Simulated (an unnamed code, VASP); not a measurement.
# Ca4Ga4Si4H5 in two plane-wave programs, part 2 of 2

Aim: how closely do two programs agree when they are given the same cell, functional and k mesh?  The structure shown is the end of the VASP relaxation below.

VASP 6.6.1 and the unnamed code.

So far: Set-up; VASP: relaxation, PBEsol.

**3. The unnamed code: single point, PBEsol**

Level of this step: the unnamed code beside VASP: Kohn-Sham DFT, plane waves, PBEsol (unnamed code).

The unnamed code runs on its default PAW (the set named soft_2) files.

The same cell, functional, mesh and smearing now go to the unnamed code, which takes its cutoff from its data sets.

The input, input.yaml:

```yaml
crystal:
  lattice:
    - [-6.11833914, 3.53242475, 4.58288551]
    - [6.11833914, -3.53242475, 4.58288551]
    - [2.03944638, 3.53242475, -4.58288551]
  atoms:
    - { symbol: Ga, position: [0.2763352, 0.27452663, 0.99850298] }
    - { symbol: Ga, position: [0.77337831, 0.77340572, 0.99765456] }
    - { symbol: Ga, position: [0.77492004, 0.27472507, 0.49923562] }
    - { symbol: Ga, position: [0.27673641, 0.77759127, 0.50386597] }
    - { symbol: Ca, position: [0.83059172, 0.66346693, 0.49976334] }
    - { symbol: Ca, position: [0.32895764, 0.16272088, 0.49738046] }
    - { symbol: Ca, position: [0.33303526, 0.66645233, 0.99864251] }
    - { symbol: Ca, position: [0.83135733, 0.16383704, 0.00032751] }
    - { symbol: Si, position: [0.38117569, 0.54776132, 0.4971229] }
    - { symbol: Si, position: [0.88166778, 0.04750894, 0.49793518] }
    - { symbol: Si, position: [0.88176446, 0.54875451, 0.00074642] }
    - { symbol: Si, position: [0.38253277, 0.04907236, 0.00154235] }
    - { symbol: H, position: [0.4673165, 0.46906273, 0.99544416] }
    - { symbol: H, position: [0.96665697, 0.96713727, 0.99622479] }
    - { symbol: H, position: [0.96992948, 0.46985088, 0.50103988] }
    - { symbol: H, position: [0.46765489, 0.96710112, 0.49732316] }
    - { symbol: H, position: [0.0884518, 0.42251143, 0.00683879] }
hamiltonian:
  xc: pbesol
  pseudopotentials: { kind: paw }
kpoints:
  mp_grid: { grid: [4, 4, 4] }
scf:
  occupations: { method: methfessel_paxton, width: 0.15 }
  n_extra_bands: 8
output:
  forces: true
  eigenvalues: true
  write_density: true
  write_potential: true
  elf: true
  volumetric_format: npy
```

Launch:

```bash
> dft run input.yaml --threads 8 --pin off --max-ram 18432MiB --backend cpu --events-out ev --progress --plain --runs-dir out
```

Numbers of over 12 decimals in the logs are rounded to 6 here.

Output:

```text
scf.n_extra_bands = 8 over 57 filled bands (N_el = 113.0): the run solves 65 bands
Engine: dft, aarch64-unknown-linux-gnu
Pseudopotentials: kind: paw
Pseudopotential: Ga, paw, valence charge 13, recommended cutoff 420 eV (normal), Ga.paw
Pseudopotential: Ca, paw, valence charge 10, recommended cutoff 420 eV (normal), Ca.paw
Pseudopotential: Si, paw, valence charge 4, recommended cutoff 420 eV (normal), Si.paw
Pseudopotential: H, paw, valence charge 1, recommended cutoff 420 eV (normal), H.paw
Functional definition: PBEsol
  exchange = pbesol_x
  correlation = pbesol_c
Crystal: 17 atoms, lattice volume = 264.128 Å³
Basis set: ecut = 420 eV, 5197 PW (Γ), exchange–correlation on 120×120×90 points (8 copies of the dense FFT grid, shifted against one another)
Bands: 65, of which v1, the nominal top of the filled ones, is band 57 counted from 1 (56 counted from 0)
Symmetry: 1 space group operations
Space group: P1 (ITA 1), of the structure as read, at distance tolerance 6.4e-5 Å
k-points: 36 of 64 (time reversal used)
Non-local potential: Ga, projectors of the file, l = 0: 2, l = 1: 2, l = 2: 3, l = 3: 1
Non-local potential: Ca, projectors of the file, l = 0: 3, l = 1: 2, l = 2: 2
Non-local potential: Si, projectors of the file, l = 0: 2, l = 1: 2, l = 2: 2
Non-local potential: H, projectors of the file, l = 0: 2, l = 1: 1
PAW form: soft (Blöchl's): semilocal exchange-correlation on the pseudo side does not see the compensation charge
PAW frozen core: Ga, regenerated for the run's functional, and the local potential with it (the file was generated under x = pbe(κ = 0.804, μ = 0.219515), c = pbe(β = 0.066725))
PAW frozen core: Ca, regenerated for the run's functional, and the local potential with it (the file was generated under x = pbe(κ = 0.804, μ = 0.219515), c = pbe(β = 0.066725))
PAW frozen core: Si, regenerated for the run's functional, and the local potential with it (the file was generated under x = pbe(κ = 0.804, μ = 0.219515), c = pbe(β = 0.066725))
PAW one-centre angular grid: Ga, 590 points (default); XC on 64 Gauss nodes
PAW one-centre angular grid: Ca, 110 points (default); XC on 64 Gauss nodes
PAW one-centre angular grid: Si, 110 points (default); XC on 64 Gauss nodes
PAW one-centre angular grid: H, 110 points (default); XC on 64 Gauss nodes
Initial density: superposition of atomic densities (neutral atoms: chi_scale 0, normalization atom), corrected by the library's trained network
Initial wavefunctions: pseudopotential atomic-orbital guess
Functional: x = pbesol(κ = 0.804, μ = 0.123457), c = pbesol(β = 0.046)
SCF iter   1: F=—  HF=-24717.331205 eV  |F-HF|=—  |Δ(HF+E_count)|=         —  Δρ=6.50e-3  dr2=1.12e-1  ethr=1.77e-3  ⟨swp⟩=8.7  Hψ=9877  notcnv=0
preconditioner: auto → Kerker (q_TF=auto, 2.368 Å⁻¹)  [metal: Δε(μ)=0.080 eV  Ē_g=14.397 eV  σ=0.150 eV  W_gap=0.41  n_scr=60 (ndim 8)  ℏωp=23.4 eV  f_vac=0.000  D(μ)=2.31/eV (n_scr^D=10)]
SCF iter   2: F=—  HF=-24717.311540 eV  |F-HF|=—  |Δ(HF+E_count)|=   1.97e-2  S|Δr|=    0.00e0  Δρ=3.59e-3  dr2=4.23e-2  ethr=9.87e-5  ⟨swp⟩=1.0  Hψ=2736  notcnv=0  defer=1
SCF iter   3: F=—  HF=-24717.301081 eV  |F-HF|=—  |Δ(HF+E_count)|=   1.05e-2  S|Δr|=    0.00e0  Δρ=7.75e-4  dr2=1.87e-3  ethr=3.75e-5  ⟨swp⟩=2.0  Hψ=2981  notcnv=0  defer=1
SCF iter   4: F=—  HF=-24717.300178 eV  |F-HF|=—  |Δ(HF+E_count)|=   9.03e-4  S|Δr|=    0.00e0  Δρ=4.68e-4  dr2=5.83e-4  ethr=1.66e-6  ⟨swp⟩=2.0  Hψ=3658  notcnv=0  defer=1
SCF iter   5: F=—  HF=-24717.300107 eV  |F-HF|=—  |Δ(HF+E_count)|=   7.07e-5  S|Δr|=    0.00e0  Δρ=1.55e-4  dr2=1.25e-4  ethr=5.16e-7  ⟨swp⟩=3.0  Hψ=3887  notcnv=0  defer=1
SCF iter   6: F=—  HF=-24717.300091 eV  |F-HF|=—  |Δ(HF+E_count)|=   1.65e-5  S|Δr|=    0.00e0  Δρ=6.58e-5  dr2=1.84e-5  ethr=1.10e-7  ⟨swp⟩=2.0  Hψ=3686  notcnv=0  defer=1
SCF iter   7: F=—  HF=-24717.299929 eV  |F-HF|=—  |Δ(HF+E_count)|=   1.62e-4  S|Δr|=    0.00e0  Δρ=2.78e-5  dr2=2.84e-6  ethr=1.63e-8  ⟨swp⟩=2.0  Hψ=3709  notcnv=0  defer=1
SCF iter   8: F=—  HF=-24717.299928 eV  |F-HF|=—  |Δ(HF+E_count)|=   4.58e-7  S|Δr|=    0.00e0  Δρ=7.76e-6  dr2=3.17e-7  ethr=2.51e-9  ⟨swp⟩=2.0  Hψ=3162  notcnv=0  defer=1
SCF iter   9: F=-24717.299928 eV  HF=-24717.299928 eV  |F-HF|=1.39e-8  |Δ(HF+E_count)|=   5.07e-8  S|Δr|=    0.00e0  Δρ=1.98e-6  dr2=2.45e-8  ethr=8.85e-11  ⟨swp⟩=15.5  Hψ=16292  notcnv=0
SCF 1 converged in 9 iterations: F = -24717.299928 eV  dr2 = 2.45e-8
  greatest PAW one-centre occupation: 0.995 electrons in one spin orbital (limit 2), on the Ca atom at site 7 (counted from 0), in its partial waves of l = 0
SCF converged after 9 iterations
Stability not checked: this state was not tested for a lower state beside it, because cold or Methfessel-Paxton smearing, or corrected tetrahedra, fill the levels in a way that the test cannot read (fill_not_monotonic; see scf.lower_state_search)
Free energy (F): -24717.299928 eV
Harris-Foulkes:  -24717.299928 eV  (|F-HF|=1.39e-8)
Internal energy: -24717.296926 eV  (E = F + TS)
E sigma→0 (E₀):  -24717.299178 eV
Entropy (-TS):   -0.003003 eV (-0.177 meV/atom)
Fermi energy:    8.191872 eV
--- Per-component energies (eV) ---
  E_band       = -697.186030
  E_kinetic    = 1807.830893
  E_local      = -11371.914277  (includes V_loc(G=0)·N_el)
  E_nonlocal   = 2066.405887
  E_hartree    = 4935.413699
  E_xc         = -1086.436491
  E_vxc        = -1166.661628  (∫ρ·V_xc dr)
  E_paw        = -13135.121470  (= ΣΔE_a)
  E_vpaw       = -1903.663310  (= ΣTr[D̂ρ^β])
  E_aug_tail   = -0.005986  (compensation charges beyond the density's cutoff)
  E_ewald      = -7937.522513
  E_core_change = 4.053331  (= ΣΔE_core)
  E_smearing   = -0.003003  (= −TS)
  E_closure    = 0.000000  (closes the sum)
  Σ components = -24717.299928   (vs F -24717.299928, Δ=0.00e0)
--- Forces (eV/Å), atoms counted from 1 ---
  atom   1  Ga    -0.01280950    -0.02553013     0.08769652
  atom   2  Ga    -0.00545081     0.00942448     0.06133595
  atom   3  Ga     0.00769813    -0.00299992     0.08727885
  atom   4  Ga    -0.02009301    -0.02840055     0.08989140
  atom   5  Ca     0.02412613    -0.00143011     0.00214245
  atom   6  Ca    -0.00031000    -0.01729551     0.00632446
  atom   7  Ca     0.00167254     0.00550727    -0.00724501
  atom   8  Ca    -0.01277631    -0.01317307    -0.01463938
  atom   9  Si    -0.01266135     0.01475817     0.07781791
  atom  10  Si    -0.00685752     0.02696206     0.08714428
  atom  11  Si    -0.01523168    -0.02056672     0.07306710
  atom  12  Si     0.03863228    -0.02405500     0.08091836
  atom  13  H      0.00901007     0.02610154    -0.17501834
  atom  14  H     -0.00906480     0.02456872    -0.17712239
  atom  15  H      0.00533537     0.03173051    -0.16912525
  atom  16  H     -0.00902318    -0.01483908    -0.15208885
  atom  17  H      0.01780437     0.00923673     0.04162972
  max |Σ_I F_I| component: 7.78e-6 eV/Å
--- Band table (eV; the first three rows and the last of 36) ---
  k-point 0: bands = [... 53 lower, 6.9511, 7.3874, 7.3998, 7.4086, 8.8182, 9.3389, 9.4476, 9.9122, ... 4 higher]
  k-point 1: bands = [... 53 lower, 6.6995, 6.7113, 7.5158, 8.5594, 8.9015, 10.2275, 10.3075, 10.4024, ... 4 higher]
  k-point 2: bands = [... 53 lower, 7.0849, 7.2709, 7.3125, 8.1544, 9.2652, 9.2909, 9.6042, 10.2153, ... 4 higher]
  k-point 35: bands = [... 53 lower, 7.3895, 8.0290, 8.0396, 8.5713, 8.5783, 9.1073, 9.6235, 9.6303, ... 4 higher]
```

Elapsed: 22 s, on 8 threads of Arm Neoverse N1, shared host; peak memory 1.3 GiB.

**4. Comparison**

Known differences besides the PAW data sets themselves: the data sets hold 113 valence electrons in the unnamed code (default PAW (the set named soft_2) files) and 65 in VASP; the cutoff is 420 eV in the unnamed code and 280 eV in VASP (PREC = Normal, projectors in real space); the unnamed code makes its cores anew for this functional, VASP keeps those of its PBE data sets; VASP leaves aspherical gradient terms in its spheres out (LASPH is not set), the unnamed code keeps them. Total energies have different zeros and are not compared.

At this near-relaxed geometry the largest component of a force difference is 146 meV/Å.

**5. Further runs**

The difference is large enough to ask for its cause, so further runs change the set-up of one program at a time, as the table lists.

```csv
run,r.m.s. force difference (meV/Å)
as above,50
"cores kept as stored, as VASP does, whose cores stay as stored",50
norm-conserving potentials (cutoff 1088 eV),48
```

Wall times of the further runs, in the table's order: the unnamed code 17 s and the unnamed code 76 s, on 8 threads of Arm Neoverse N1, shared host.

**6. Outcome**

```json
{"r.m.s. force difference (single point, PBEsol)": "50 meV/Å"}
```

What this shows: The r.m.s. force difference is 50 meV/Å (single point, PBEsol), beyond the 12 meV/Å picked in this series as the mark of a large difference. For single point, PBEsol: no further run halves the r.m.s. force difference; only the unnamed code's side was varied. 1 further run on this material is not shown. How closely two codes agree says nothing of how well the functional describes the real material.

[Lines on the potential files, build, host, timing and source positions are cut from VASP's logs without a mark.]

[Logs are printed without paths, hosts, clocks, repeated set-up lines and the standing remarks that a program may print on its own settings, such as how far it seeks lower states.]

[Hosts, paths, dates, database ids (printed as entryN), source tags and the programs' standing remarks are cut or masked in the printed files.]
